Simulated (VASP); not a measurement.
# TaAl3 (I4/mmm) in VASP: a series of runs, part 2 of 2

VASP 6.6.1.

## 3. Single point, r2SCAN (15.17 Å³/atom)

This run uses another cell than the first one, of 15.17 Å³/atom.

POSCAR

```
TaAl3
1.0
   -1.8986436968      1.8986436968      4.2091354570
    1.8986436968     -1.8986436968      4.2091354570
    1.8986436968      1.8986436968     -4.2091354570
Ta Al
1 3
Direct
    0.5000000000      0.5000000000      0.0000000000
    0.0000000000      0.0000000000      0.0000000000
    0.7500000000      0.2500000000      0.5000000000
    0.2500000000      0.7500000000      0.5000000000
```

INCAR.step1

```
SYSTEM = TaAl3
  PREC = Accurate
  ENCUT = 520
  ISMEAR = 0
  SIGMA = 0.1
  LREAL = .False.
  LASPH = .True.
  NELM = 80
  NBANDS = 18
  GGA = PE
  ALGO = Normal
  EDIFF = 1E-4
  LWAVE = .True.
  LCHARG = .False.
```

INCAR.step2

```
SYSTEM = TaAl3
  PREC = Accurate
  ENCUT = 520
  EDIFF = 1E-7
  ISMEAR = 0
  SIGMA = 0.1
  LREAL = .False.
  LASPH = .True.
  NELM = 80
  ALGO = Normal
  ISIF = 2
  LWAVE = .False.
  LCHARG = .False.
  METAGGA = R2SCAN
  LMIXTAU = .True.
  NBANDS = 18
  ISTART = 1
```

KPOINTS

```
Automatic mesh
0
Gamma
  16 16 16
  0 0 0
```

Potentials or basis: VASP PAW PBE potentials, release 64 (Ta_pv, Al).

Run with:

```
$ cat potpaw_PBE.64/Ta_pv/POTCAR potpaw_PBE.64/Al/POTCAR > POTCAR
$ cp INCAR.step1 INCAR
$ mpirun -np 1 vasp_std > vasp.out
$ cp INCAR.step2 INCAR
$ mpirun -np 1 vasp_std > vasp.out
```

Run time: 29 min. Hardware: 1 thread of AMD EPYC 9R45 (Zen 5), shared host; peak memory 0.49 GiB.

The run converged. Its results:

- Free energy: -70.2577 eV
- Pressure: 4.4 GPa
- Band gap on the k mesh: zero (bands 10 and 11 overlap by 0.44 eV)

Stress tensor (GPa, compression positive):
```
4.48 0.00 0.00
0.00 4.48 0.00
0.00 0.00 4.33
```

Levels at points of the mesh, in eV from the Fermi level:
| k point | band 6 | band 7 | band 8 | band 9 | band 10 | band 11 | band 12 | band 13 | band 14 | band 15 |
| --- | --- | --- | --- | --- | --- | --- | --- | --- | --- | --- |
| (0.00, 0.00, 0.00) | -3.28 | -3.04 | -2.46 | -2.46 | 0.14 | 1.38 | 1.38 | 1.97 | 2.34 | 4.99 |
| (0.50, 0.00, 0.00) | -5.22 | -3.44 | -2.48 | -1.40 | -0.35 | 1.72 | 2.04 | 2.76 | 3.43 | 4.49 |
| (0.50, 0.50, 0.00) | -5.67 | -4.61 | -3.62 | -3.38 | -2.35 | 1.44 | 2.59 | 2.63 | 3.15 | 3.53 |
| (0.50, 0.50, 0.50) | -3.60 | -1.50 | -1.50 | -1.38 | -0.05 | -0.05 | 0.37 | 3.20 | 5.79 | 6.21 |

Caveat: the cell stands under pressure; the PAW data sets were made with another functional, which shifts forces and pressure a little; spin-orbit coupling is left out, which moves the levels of the heavy elements.

## 4. Single point, r2SCAN

POSCAR

```
TaAl3
1.0
    3.8360379028      0.0000000000      0.0000000000
    0.0000000000      3.8360379028      0.0000000000
    0.0000000000      0.0000000000      8.5041775679
Ta Al
2 6
Direct
    0.5000000000      0.5000000000      0.0000000000
    0.0000000000      0.0000000000      0.5000000000
    0.0000000000      0.0000000000      0.0000000000
    0.0000000000      0.5000000000      0.2500000000
    0.5000000000      0.0000000000      0.2500000000
    0.5000000000      0.5000000000      0.5000000000
    0.5000000000      0.0000000000      0.7500000000
    0.0000000000      0.5000000000      0.7500000000
```

INCAR.step1

```
ALGO = Normal ; EDIFF = 1E-4
ENCUT = 520 ; GGA = PE
ISMEAR = 0 ; LASPH = True
LCHARG = False ; LREAL = False
LWAVE = True ; NBANDS = 30
NELM = 80 ; PREC = Accurate
SIGMA = 0.1
```

INCAR.step2

```
ALGO = Normal ; EDIFF = 1E-7
ENCUT = 520 ; ISIF = 2
ISMEAR = 0 ; ISTART = 1
LASPH = True ; LCHARG = True
LELF = True ; LMIXTAU = True
LREAL = False ; LVHAR = True
LWAVE = False ; METAGGA = R2SCAN
NBANDS = 30 ; NELM = 80
PREC = Accurate ; SIGMA = 0.1
```

KPOINTS

```
k-points
0
Gamma
  10 10 4
```

Run with:

```
$ cat potpaw_PBE.64/Ta_pv/POTCAR potpaw_PBE.64/Al/POTCAR > POTCAR
$ cp INCAR.step1 INCAR
$ mpirun -np 1 vasp_std > vasp.out
$ cp INCAR.step2 INCAR
$ mpirun -np 1 vasp_std > vasp.out
```

Run time: 12 min. Hardware: 1 thread of Intel Xeon 8259CL, shared host; peak memory 0.37 GiB.

Results (log left out):

- Free energy: -140.5669 eV
- Pressure: -0.2 GPa
- Band gap on the k mesh: zero (bands 20 and 21 overlap by 0.39 eV)

Levels at points of the mesh, in eV from the Fermi level:
```
           k point  band 16  band 17  band 18  band 19  band 20  band 21  band 22  band 23  band 24  band 25
(0.00, 0.00, 0.00)    -1.53    -1.53    -1.36    -0.06    -0.06     0.11     0.33     1.29     1.29     1.93
(0.50, 0.00, 0.00)    -2.16    -1.83    -1.83    -0.70    -0.70     1.92     1.92     2.32     2.32     2.75
(0.50, 0.50, 0.00)    -3.61    -3.39    -3.39    -2.31    -2.31     1.34     1.34     2.46     2.46     2.54
(0.00, 0.00, 0.50)    -2.08    -1.08    -1.08     0.22     0.22     0.74     0.74     0.74     0.74     1.07
(0.50, 0.00, 0.50)    -2.45    -1.38    -1.38    -0.36    -0.36     1.66     1.66     1.93     1.93     2.69
(0.50, 0.50, 0.50)    -2.88    -2.88    -2.88    -1.83    -1.83    -0.17    -0.17     1.67     1.67     2.46
```

Caveat: the PAW data sets were made with another functional, which shifts forces and pressure a little; spin-orbit coupling is left out, which moves the levels of the heavy elements.

## 5. Single point, r2SCAN (biaxial strain in the a-b plane: +1.5 %)

Edit POSCAR of step 4 so:

```diff
@@ -2,5 +2,5 @@
 1.0
-    3.8360379028      0.0000000000      0.0000000000
-    0.0000000000      3.8360379028      0.0000000000
-    0.0000000000      0.0000000000      8.5041775679
+    3.8935784713      0.0000000000      0.0000000000
+    0.0000000000      3.8935784713      0.0000000000
+    0.0000000000      0.0000000000      8.4276399698
 Ta Al
```

INCAR.step1

```
ALGO = Normal ; EDIFF = 1E-4
ENCUT = 520 ; GGA = PE
ISMEAR = 0 ; LASPH = T
LCHARG = F ; LREAL = F
LWAVE = T ; NBANDS = 30
NELM = 80 ; PREC = Accurate
SIGMA = 0.1
```

INCAR.step2

```
ALGO = Normal ; EDIFF = 1E-6
ENCUT = 520 ; ISIF = 2
ISMEAR = 0 ; ISTART = 1
LASPH = T ; LCHARG = F
LMIXTAU = T ; LREAL = F
LWAVE = F ; METAGGA = R2SCAN
NBANDS = 30 ; NELM = 80
PREC = Accurate ; SIGMA = 0.1
```

KPOINTS is that of step 4.

Run with:

```
$ cat potpaw_PBE.64/Ta_pv/POTCAR potpaw_PBE.64/Al/POTCAR > POTCAR
$ cp INCAR.step1 INCAR
$ mpirun -np 1 vasp_std > vasp.out
$ cp INCAR.step2 INCAR
$ mpirun -np 1 vasp_std > vasp.out
```

Run time: 11 min. Hardware: 1 thread of Intel Xeon 8259CL, shared host; peak memory 0.37 GiB.

The run converged. Its results:

```
Free energy            : -140.5034 eV
Pressure               : -3.0 GPa
Band gap on the k mesh : zero (bands 20 and 21 overlap by 0.33 eV)
```

Stress tensor (GPa, compression positive):
```
-4.88  0.00  0.00
 0.00 -4.88  0.00
 0.00  0.00  0.72
```

Levels at points of the mesh, in eV from the Fermi level:
```csv
k point,band 17,band 18,band 19,band 20,band 21,band 22,band 23,band 24
"(0.00, 0.00, 0.00)",-1.64,-1.30,-0.04,-0.04,0.09,0.34,1.15,1.15
"(0.50, 0.00, 0.00)",-1.62,-1.62,-0.76,-0.76,1.77,1.77,2.24,2.24
"(0.50, 0.50, 0.00)",-3.40,-3.40,-2.16,-2.16,1.25,1.25,2.31,2.31
"(0.00, 0.00, 0.50)",-0.87,-0.87,0.21,0.21,0.67,0.67,0.67,0.67
"(0.50, 0.00, 0.50)",-1.23,-1.23,-0.38,-0.38,1.55,1.55,1.79,1.79
"(0.50, 0.50, 0.50)",-2.81,-2.81,-1.64,-1.64,-0.12,-0.12,1.66,1.66
```

Caveat: the cell differs from its parent crystal (biaxial strain in the a-b plane: +1.5 %); the stress differs along the axes, from -5 to 1 GPa; the PAW data sets were made with another functional, which shifts forces and pressure a little; spin-orbit coupling is left out, which moves the levels of the heavy elements.

## 6. Single point, r2SCAN (16.58 Å³/atom)

This run uses another cell than the first one, of 16.58 Å³/atom.

POSCAR

```
TaAl3
1.0
   -1.9549591964      1.9549591964      4.3384898164
    1.9549591964     -1.9549591964      4.3384898164
    1.9549591964      1.9549591964     -4.3384898164
Ta Al
1 3
Direct
    0.5000000000      0.5000000000      0.0000000000
    0.0000000000      0.0000000000      0.0000000000
    0.7500000000      0.2500000000      0.5000000000
    0.2500000000      0.7500000000      0.5000000000
```

INCAR.step1

```
  PREC = Accurate
  ENCUT = 520
  ISMEAR = 0
  SIGMA = 0.1
  LREAL = F
  LASPH = T
  NELM = 100
  NBANDS = 18
  GGA = PE
  ALGO = Normal
  EDIFF = 1E-4
  LWAVE = T
  LCHARG = F
```

INCAR.step2

```
  PREC = Accurate
  ENCUT = 520
  EDIFF = 1E-6
  ISMEAR = 0
  SIGMA = 0.1
  LREAL = F
  LASPH = T
  NELM = 100
  ALGO = Normal
  ISIF = 2
  LWAVE = F
  LCHARG = F
  METAGGA = R2SCAN
  LMIXTAU = T
  NBANDS = 18
  ISTART = 1
```

KPOINTS

```
regular mesh
0
Gamma
  16 16 16
```

Potentials or basis: VASP PAW PBE potentials, release 64 (Ta_pv, Al).

Run with:

```
$ cat potpaw_PBE.64/Ta_pv/POTCAR potpaw_PBE.64/Al/POTCAR > POTCAR
$ cp INCAR.step1 INCAR
$ mpirun -np 1 vasp_std > vasp.out
$ cp INCAR.step2 INCAR
$ mpirun -np 1 vasp_std > vasp.out
```

It took 17 min on 1 thread of AMD EPYC 9R45 (Zen 5), shared host; peak memory 0.52 GiB.

It converged, with:

```yaml
Free_energy: -70.1866 eV
Pressure: -7.6 GPa
Band_gap_on_the_k_mesh: zero (bands 10 and 11 overlap by 0.46 eV)
```

Levels at points of the mesh, in eV from the Fermi level:
| k point | band 7 | band 8 | band 9 | band 10 | band 11 | band 12 | band 13 | band 14 |
| --- | --- | --- | --- | --- | --- | --- | --- | --- |
| (0.00, 0.00, 0.00) | -2.75 | -2.29 | -2.29 | 0.11 | 1.18 | 1.18 | 1.82 | 1.93 |
| (0.50, 0.00, 0.00) | -3.48 | -2.34 | -1.28 | -0.33 | 1.60 | 1.78 | 2.61 | 3.13 |
| (0.50, 0.50, 0.00) | -4.36 | -3.52 | -3.34 | -2.18 | 1.20 | 2.30 | 2.43 | 2.79 |
| (0.50, 0.50, 0.50) | -1.52 | -1.52 | -1.28 | -0.03 | -0.03 | 0.31 | 3.04 | 5.40 |

Caveat: the cell stands under tension; the PAW data sets were made with another functional, which shifts forces and pressure a little; spin-orbit coupling is left out, which moves the levels of the heavy elements.

## 7. The runs side by side

```tsv
cell	k mesh	gap on the mesh (eV)	pressure (GPa)
a = 4.939 Å, angles 135.3, 135.3, 65.1°, 4 atoms, atomic positions A	16 × 16 × 16	none	9.8
a = 4.993 Å, angles 135.3, 135.3, 65.1°, 4 atoms, atomic positions A	16 × 16 × 16	none	4.4
a = 3.836, b = 3.836, c = 8.504 Å, 8 atoms, atomic positions B	10 × 10 × 4	none	-0.2
a = 3.894, b = 3.894, c = 8.428 Å, 8 atoms, atomic positions B	10 × 10 × 4	none	-3.0
a = 5.145 Å, angles 135.3, 135.3, 65.0°, 4 atoms, atomic positions A	16 × 16 × 16	none	-7.6
```

Alike in all rows: task single point; level r2SCAN; potentials or basis VASP PAW PBE potentials, release 64 (Ta_pv, Al); no spin polarisation; cutoff (eV) 520; smearing gaussian 0.1 eV.

Caveats: the PAW data sets were made with another functional, which shifts forces and pressure a little; spin-orbit coupling is left out, which moves the levels of the heavy elements; the cell stands under pressure (at least some runs); the stress differs along the axes, from -5 to 1 GPa (at least some runs); the cell stands under tension (at least some runs).

Absolute energies hang on the potentials; compare differences alone.
